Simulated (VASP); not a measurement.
# Fe2CoO4 with SCAN: from relaxation to properties, part 6 of 8

Aim: relax Fe2CoO4, then compute properties on the relaxed cell. Left out of this account: 1 further run (phonons: its modes failed a check). The start is a computed cell from the Materials Project.

VASP 6.6.1; SCAN, spin-polarised from a ferromagnetic start; plane waves and PAW (Fe, Co, O).

Still holding for the runs below: The magnetic state follows from one typed start and may not be the lowest.

So far, gap on the k-mesh (eV): step 2 (relaxing cell and atoms (SCAN)) 0.297; step 5 (density of states (SCAN)) 0.298; step 6 (volume scan with SCAN, volume scale 0.94) 0.114.

## Step 7: Volume scan with SCAN, volume scale 0.96

Input file INCAR:

```
SYSTEM = Fe2CoO4
PREC = Accurate
ENCUT = 520
EDIFF = 1E-06
NELM = 100
ISMEAR = 0
SIGMA = 0.05
LREAL = .FALSE.
ALGO = Normal
METAGGA = SCAN
LASPH = .TRUE.
NBANDS = 85
ISPIN = 2
MAGMOM = 4.151 4.151 4.151 4.151 2.8 2.8 0.379 0.379 0.379 0.379 0.379 0.379 0.379 0.379
LMAXMIX = 4
LORBIT = 11
LWAVE = .FALSE.
LCHARG = .FALSE.
KPAR = 8
ISIF = 2
```

Input file POSCAR:

```
Fe2CoO4
1.0
    0.0000000000      4.1556914223      4.1556914223
    4.1556914223      0.0000000000      4.1556914223
    4.1556914223      4.1556914223      0.0000000000
Fe Co O
4 2 8
Direct
    0.6250000000      0.6250000000      0.1250000000
    0.6250000000      0.1250000000      0.6250000000
    0.1250000000      0.6250000000      0.6250000000
    0.6250000000      0.6250000000      0.6250000000
    0.2500000000      0.2500000000      0.2500000000
    0.0000000000      0.0000000000      0.0000000000
    0.8655587884      0.8655587884      0.4033236349
    0.8655587884      0.4033236349      0.8655587884
    0.4033236349      0.8655587884      0.8655587884
    0.8655587884      0.8655587884      0.8655587884
    0.3844412116      0.3844412116      0.8466763651
    0.3844412116      0.8466763651      0.3844412116
    0.8466763651      0.3844412116      0.3844412116
    0.3844412116      0.3844412116      0.3844412116
```

Input file KPOINTS:

```
Automatic mesh
0
Gamma
4 4 4
0 0 0
```

Potentials, in the order of the species: Fe, Co and O (PBE family, release 64).

Command:

```console
$ mpirun -np 8 vasp_std
```

Log:

```text
[... set-up lines as in an earlier step ...]
 entering main loop
       N       E                     dE             d eps       ncg     rms          rms(c)
DAV:   1     0.110731662422E+04    0.11073E+04   -0.41949E+04  2720   0.142E+03
DAV:   2    -0.794090025886E+01   -0.11153E+04   -0.98314E+03  2720   0.388E+02
DAV:   3    -0.213031549342E+03   -0.20509E+03   -0.18145E+03  2909   0.177E+02
DAV:   4    -0.225735425877E+03   -0.12704E+02   -0.12442E+02  3256   0.483E+01
DAV:   5    -0.226019916801E+03   -0.28449E+00   -0.28414E+00  3448   0.716E+00    0.565E+01
DAV:   6    -0.211951558095E+03    0.14068E+02   -0.20170E+02  3899   0.144E+02    0.102E+02
DAV:   7    -0.175534839819E+03    0.36417E+02   -0.76892E+01  3374   0.104E+02    0.512E+01
DAV:   8    -0.176816194106E+03   -0.12814E+01   -0.20076E+01  3740   0.608E+01    0.349E+01
DAV:   9    -0.176559051405E+03    0.25714E+00   -0.86670E+00  3686   0.513E+01    0.345E+01
DAV:  10    -0.175904089859E+03    0.65496E+00   -0.54741E+00  3599   0.229E+01    0.117E+01
DAV:  11    -0.177206756227E+03   -0.13027E+01   -0.56833E+00  3890   0.129E+01    0.627E+00
DAV:  12    -0.177379116839E+03   -0.17236E+00   -0.42779E-01  3225   0.557E+00    0.541E+00
DAV:  13    -0.177368923473E+03    0.10193E-01   -0.69191E-02  4473   0.294E+00    0.393E+00
DAV:  14    -0.177333092235E+03    0.35831E-01   -0.37353E-02  4332   0.292E+00    0.272E+00
DAV:  15    -0.177284593093E+03    0.48499E-01   -0.43564E-02  4096   0.351E+00    0.174E+00
DAV:  16    -0.177268861203E+03    0.15732E-01   -0.30684E-02  4379   0.207E+00    0.887E-01
DAV:  17    -0.177264958802E+03    0.39024E-02   -0.14150E-02  4352   0.130E+00    0.531E-01
DAV:  18    -0.177263554256E+03    0.14045E-02   -0.54806E-03  4347   0.782E-01    0.174E-01
DAV:  19    -0.177263382052E+03    0.17220E-03   -0.27310E-03  3015   0.268E-01    0.147E-01
DAV:  20    -0.177263486652E+03   -0.10460E-03   -0.10013E-04  3446   0.696E-02    0.979E-02
DAV:  21    -0.177263493100E+03   -0.64480E-05   -0.37929E-05  3544   0.103E-01    0.559E-02
DAV:  22    -0.177263505608E+03   -0.12508E-04   -0.94575E-05  4091   0.141E-01    0.206E-02
DAV:  23    -0.177263490423E+03    0.15185E-04   -0.23297E-05  3031   0.204E-02    0.173E-02
DAV:  24    -0.177263486923E+03    0.34998E-05   -0.26541E-06  2196   0.200E-02    0.905E-03
DAV:  25    -0.177263485565E+03    0.13581E-05   -0.91644E-07  1685   0.144E-02    0.409E-03
DAV:  26    -0.177263484914E+03    0.65110E-06   -0.60818E-07  1515   0.362E-03
   1 F= -.17726348E+03 E0= -.17726347E+03  d E =-.359360E-04  mag=    25.9993
```

The job ended after 3.1 min (8 MPI ranks of Intel Xeon Platinum 8488C (Sapphire Rapids), shared host; peak memory 4.3 GiB).

OUTCAR, selected parts (step 7):

```text
   ENCUT  =  520.0 eV  38.22 Ry    6.18 a.u.  10.93 10.93 10.93*2*pi/ulx,y,z

   NELECT =      98.0000    total number of electrons

 E-fermi :   4.9153

 spin component 1
 k-point     1 :       0.0000    0.0000    0.0000
  band No.  band energies     occupation
    ...
     58       4.5086      1.00000
     59       4.5086      1.00000
     60       4.5089      1.00000
     61       4.8257      0.99436
     62       4.8260      0.99423
     63       7.9317      0.00000
     64      12.4993      0.00000
     65      12.6418      0.00000
     66      12.6418      0.00000
     67      12.6418      0.00000
    ...

 k-point     2 :       0.2500    0.0000    0.0000
  band No.  band energies     occupation
    ...
     58       4.1833      1.00000
     59       4.4147      1.00000
     60       4.4148      1.00000
     61       4.6915      1.00000
     62       4.6917      1.00000
     63       8.8003      0.00000
     64      11.8011      0.00000
     65      12.8514      0.00000
     66      12.8515      0.00000
     67      13.1619      0.00000
    ...

  Total        8.0152798      8.0152798      8.0152798     -0.0000000      0.0000000      0.0000000
  in kB       89.4683436     89.4683436     89.4683436     -0.0000000      0.0000000      0.0000000
  external PRESSURE =      89.4683436 kB  Pullay stress =       0.0000000 kB

 POSITION                                       TOTAL-FORCE (eV/Angst)
 -----------------------------------------------------------------------------------
      3.11677      3.11677      5.19461        -0.000000     -0.000000     -0.000000
      3.11677      5.19461      3.11677        -0.000000     -0.000000     -0.000000
      5.19461      3.11677      3.11677        -0.000000     -0.000000     -0.000000
      5.19461      5.19461      5.19461        -0.000000     -0.000000     -0.000000
      2.07785      2.07785      2.07785        -0.000000     -0.000000     -0.000000
      0.00000      0.00000      0.00000        -0.000000     -0.000000     -0.000000
      5.27308      5.27308      7.19399        -0.112778     -0.112778      0.112778
      5.27308      7.19399      5.27308        -0.112778      0.112778     -0.112778
      7.19399      5.27308      5.27308         0.112778     -0.112778     -0.112778
      7.19399      7.19399      7.19399         0.112778      0.112778      0.112778
      5.11614      5.11614      3.19524         0.112778      0.112778     -0.112778
      5.11614      3.19524      5.11614         0.112778     -0.112778      0.112778
      3.19524      5.11614      5.11614        -0.112778      0.112778      0.112778
      3.19524      3.19524      3.19524        -0.112778     -0.112778     -0.112778
 -----------------------------------------------------------------------------------
    total drift:                               -0.000000     -0.000000     -0.000000

  FREE ENERGIE OF THE ION-ELECTRON SYSTEM (eV)
  ---------------------------------------------------
  free  energy   TOTEN  =      -177.2634849143 eV

  energy  without entropy=     -177.2634489783  energy(sigma->0) =     -177.26346695

 magnetization (x)
# of ion       s       p       d       tot
------------------------------------------
    1        0.029   0.029   4.090   4.149
    2        0.029   0.029   4.090   4.149
    3        0.029   0.029   4.090   4.149
    4        0.029   0.029   4.090   4.149
    5        0.035   0.081   2.684   2.800
    6        0.035   0.081   2.684   2.800
    7        0.028   0.354   0.000   0.381
    8        0.028   0.354   0.000   0.381
    9        0.028   0.354   0.000   0.381
   10        0.028   0.354   0.000   0.381
   11        0.028   0.354   0.000   0.381
   12        0.028   0.354   0.000   0.381
   13        0.028   0.354   0.000   0.381
   14        0.028   0.354   0.000   0.381
--------------------------------------------------
tot          0.407   3.110  21.729  25.246

[... 5 parts as in an earlier step ...]

[... 16 further parts left out ...]
```

Numbers from this step:

```yaml
scf_cycles: 26
free_energy_toten: -177.2635 eV
fermi_energy: 4.915 eV
pressure: 8.947 GPa
gap_on_the_k_mesh: 0.1782 eV
least_direct_gap_on_the_k_mesh: 0.1782 eV
```

Force by atom:

```
atom  x (eV/Å)  y (eV/Å)  z (eV/Å)   size
 Fe1     0.000     0.000     0.000  0.000
 Fe2     0.000     0.000     0.000  0.000
 Fe3     0.000     0.000     0.000  0.000
 Fe4     0.000     0.000     0.000  0.000
 Co5     0.000     0.000     0.000  0.000
 Co6     0.000     0.000     0.000  0.000
  O7    -0.113    -0.113     0.113  0.195
  O8    -0.113     0.113    -0.113  0.195
  O9     0.113    -0.113    -0.113  0.195
 O10     0.113     0.113     0.113  0.195
 O11     0.113     0.113    -0.113  0.195
 O12     0.113    -0.113     0.113  0.195
 O13    -0.113     0.113     0.113  0.195
 O14    -0.113    -0.113    -0.113  0.195
```

The pressure falls from 14.29 to 8.95 GPa.

The run ends at a pressure of 8.95 GPa, with forces up to 0.20 eV/Å.

## Step 8: Volume scan with SCAN, volume scale 0.98

INCAR is that of step 7.

POSCAR: that of step 7 with these lines changed.

```diff
@@ -2,5 +2,5 @@
 1.0
-    0.0000000000      4.1556914223      4.1556914223
-    4.1556914223      0.0000000000      4.1556914223
-    4.1556914223      4.1556914223      0.0000000000
+    0.0000000000      4.1843522689      4.1843522689
+    4.1843522689      0.0000000000      4.1843522689
+    4.1843522689      4.1843522689      0.0000000000
 Fe Co O
```

KPOINTS is that of step 7.

Command:

```console
$ mpirun -np 8 vasp_std
```

Log:

```text
[... set-up lines as in an earlier step ...]
 entering main loop
       N       E                     dE             d eps       ncg     rms          rms(c)
DAV:   1     0.110027109100E+04    0.11003E+04   -0.42187E+04  2720   0.141E+03
DAV:   2    -0.100400949998E+02   -0.11103E+04   -0.98040E+03  2760   0.385E+02
DAV:   3    -0.213703492223E+03   -0.20366E+03   -0.17922E+03  2883   0.176E+02
DAV:   4    -0.226162491937E+03   -0.12459E+02   -0.12226E+02  3272   0.476E+01
[...]
DAV:  26    -0.177393467037E+03    0.12463E-05   -0.77622E-08  1490   0.285E-03    0.322E-03
DAV:  27    -0.177393465419E+03    0.16172E-05   -0.15291E-08  1495   0.102E-03    0.123E-03
DAV:  28    -0.177393464807E+03    0.61260E-06   -0.11646E-08  1480   0.735E-04
   1 F= -.17739346E+03 E0= -.17739346E+03  d E =-.274177E-05  mag=    26.0000
```

Elapsed: 3.8 min, on 8 MPI ranks; peak memory 4.3 GiB; 30 min of CPU time.

OUTCAR, selected parts (step 8):

```text
  Total        3.8611026      3.8611026      3.8611026      0.0000000      0.0000000     -0.0000000
  in kB       42.2189291     42.2189291     42.2189291      0.0000000      0.0000000     -0.0000000
  external PRESSURE =      42.2189291 kB  Pullay stress =       0.0000000 kB

 POSITION                                       TOTAL-FORCE (eV/Angst)
 -----------------------------------------------------------------------------------
      3.13826      3.13826      5.23044        -0.000000     -0.000000     -0.000000
      3.13826      5.23044      3.13826        -0.000000     -0.000000     -0.000000
      5.23044      3.13826      3.13826        -0.000000     -0.000000     -0.000000
      5.23044      5.23044      5.23044        -0.000000     -0.000000     -0.000000
      2.09218      2.09218      2.09218        -0.000000     -0.000000     -0.000000
      0.00000      0.00000      0.00000        -0.000000     -0.000000     -0.000000
      5.30945      5.30945      7.24361        -0.053918     -0.053918      0.053918
      5.30945      7.24361      5.30945        -0.053918      0.053918     -0.053918
      7.24361      5.30945      5.30945         0.053918     -0.053918     -0.053918
      7.24361      7.24361      7.24361         0.053918      0.053918      0.053918
      5.15143      5.15143      3.21727         0.053918      0.053918     -0.053918
      5.15143      3.21727      5.15143         0.053918     -0.053918      0.053918
      3.21727      5.15143      5.15143        -0.053918      0.053918      0.053918
      3.21727      3.21727      3.21727        -0.053918     -0.053918     -0.053918
 -----------------------------------------------------------------------------------
    total drift:                               -0.000000     -0.000000     -0.000000

  FREE ENERGIE OF THE ION-ELECTRON SYSTEM (eV)
  ---------------------------------------------------
  free  energy   TOTEN  =      -177.3934648067 eV

  energy  without entropy=     -177.3934620649  energy(sigma->0) =     -177.39346344

 magnetization (x)
# of ion       s       p       d       tot
------------------------------------------
    1        0.029   0.028   4.093   4.150
    2        0.029   0.028   4.093   4.150
    3        0.029   0.028   4.093   4.150
    4        0.029   0.028   4.093   4.150
    5        0.035   0.078   2.688   2.800
    6        0.035   0.078   2.688   2.800
    7        0.027   0.353   0.000   0.380
    8        0.027   0.353   0.000   0.380
    9        0.027   0.353   0.000   0.380
   10        0.027   0.353   0.000   0.380
   11        0.027   0.353   0.000   0.380
   12        0.027   0.353   0.000   0.380
   13        0.027   0.353   0.000   0.380
   14        0.027   0.353   0.000   0.380
--------------------------------------------------
tot          0.402   3.094  21.747  25.243

[... 1 part as in an earlier step ...]

[... 2 further parts left out ...]
[key lines of the parts left out:]
E-fermi :   4.6527
```

The pressure falls from 8.95 to 4.22 GPa.

The run ends at a pressure of 4.22 GPa, with forces up to 0.093 eV/Å.

## Step 9: Volume scan with SCAN, volume scale 1

INCAR is that of step 8.

POSCAR: that of step 8 with these lines changed.

```diff
@@ -2,5 +2,5 @@
 1.0
-    0.0000000000      4.1843522689      4.1843522689
-    4.1843522689      0.0000000000      4.1843522689
-    4.1843522689      4.1843522689      0.0000000000
+    0.0000000000      4.2126257770      4.2126257770
+    4.2126257770      0.0000000000      4.2126257770
+    4.2126257770      4.2126257770      0.0000000000
 Fe Co O
```

KPOINTS is that of step 8.

Command:

```console
$ mpirun -np 8 vasp_std
```

Log:

```text
[... set-up lines as in an earlier step ...]
 entering main loop
       N       E                     dE             d eps       ncg     rms          rms(c)
DAV:   1     0.109082784433E+04    0.10908E+04   -0.41981E+04  2720   0.139E+03
DAV:   2    -0.124015094178E+02   -0.11032E+04   -0.97409E+03  2744   0.382E+02
DAV:   3    -0.214180211354E+03   -0.20178E+03   -0.17795E+03  2888   0.175E+02
DAV:   4    -0.226515181192E+03   -0.12335E+02   -0.12057E+02  3235   0.473E+01
[...]
DAV:  23    -0.177442270779E+03   -0.12413E-04   -0.83368E-07  1510   0.775E-03    0.384E-03
DAV:  24    -0.177442276120E+03   -0.53409E-05   -0.13824E-07  1495   0.422E-03    0.152E-03
DAV:  25    -0.177442276086E+03    0.34340E-07   -0.64255E-08  1495   0.145E-03
   1 F= -.17744228E+03 E0= -.17744228E+03  d E =-.125009E-06  mag=    26.0001
```

Run time: 2.9 min. Hardware: 8 MPI ranks; peak memory 4.3 GiB; 23 min of CPU time.

Parts of OUTCAR (step 9):

```text
  Total       -0.0000739     -0.0000739     -0.0000739      0.0000000      0.0000000      0.0000000
  in kB       -0.0007916     -0.0007916     -0.0007916      0.0000000      0.0000000      0.0000000
  external PRESSURE =      -0.0007916 kB  Pullay stress =       0.0000000 kB

 POSITION                                       TOTAL-FORCE (eV/Angst)
 -----------------------------------------------------------------------------------
      3.15947      3.15947      5.26578        -0.000000     -0.000000     -0.000000
      3.15947      5.26578      3.15947        -0.000000     -0.000000     -0.000000
      5.26578      3.15947      3.15947        -0.000000     -0.000000     -0.000000
      5.26578      5.26578      5.26578        -0.000000     -0.000000     -0.000000
      2.10631      2.10631      2.10631        -0.000000     -0.000000     -0.000000
      0.00000      0.00000      0.00000        -0.000000     -0.000000     -0.000000
      5.34533      5.34533      7.29255         0.000080      0.000080     -0.000080
      5.34533      7.29255      5.34533         0.000080     -0.000080      0.000080
      7.29255      5.34533      5.34533        -0.000080      0.000080      0.000080
      7.29255      7.29255      7.29255        -0.000080     -0.000080     -0.000080
      5.18624      5.18624      3.23901        -0.000080     -0.000080      0.000080
      5.18624      3.23901      5.18624        -0.000080      0.000080     -0.000080
      3.23901      5.18624      5.18624         0.000080     -0.000080     -0.000080
      3.23901      3.23901      3.23901         0.000080      0.000080      0.000080
 -----------------------------------------------------------------------------------
    total drift:                               -0.000000     -0.000000     -0.000000

  FREE ENERGIE OF THE ION-ELECTRON SYSTEM (eV)
  ---------------------------------------------------
  free  energy   TOTEN  =      -177.4422760857 eV

  energy  without entropy=     -177.4422759607  energy(sigma->0) =     -177.44227602

[... 3 parts as in an earlier step ...]

[... 1 further part left out ...]
[key lines of the parts left out:]
E-fermi :   4.4007
```

The pressure falls from 4.22 to 0.00 GPa.

The run ends at a pressure of 0.00 GPa, with forces up to 1.4e-4 eV/Å.

(Part 6 of 8 ends here.)

[Lines on the potential files, build, host, timing and source positions are cut from VASP's logs without a mark.]

[Logs are printed without paths, hosts, clocks, repeated set-up lines and the standing remarks that a program may print on its own settings, such as how far it seeks lower states.]

[Hosts, paths, dates, database ids (printed as entryN), source tags and the programs' standing remarks are cut or masked in the printed files.]

[A measured line is paired with the nearest computed mode of its activity, which favours agreement.]

[In band tables of VASP the shares of atoms and orbitals are scaled to a sum of 1 inside the atoms' spheres.]
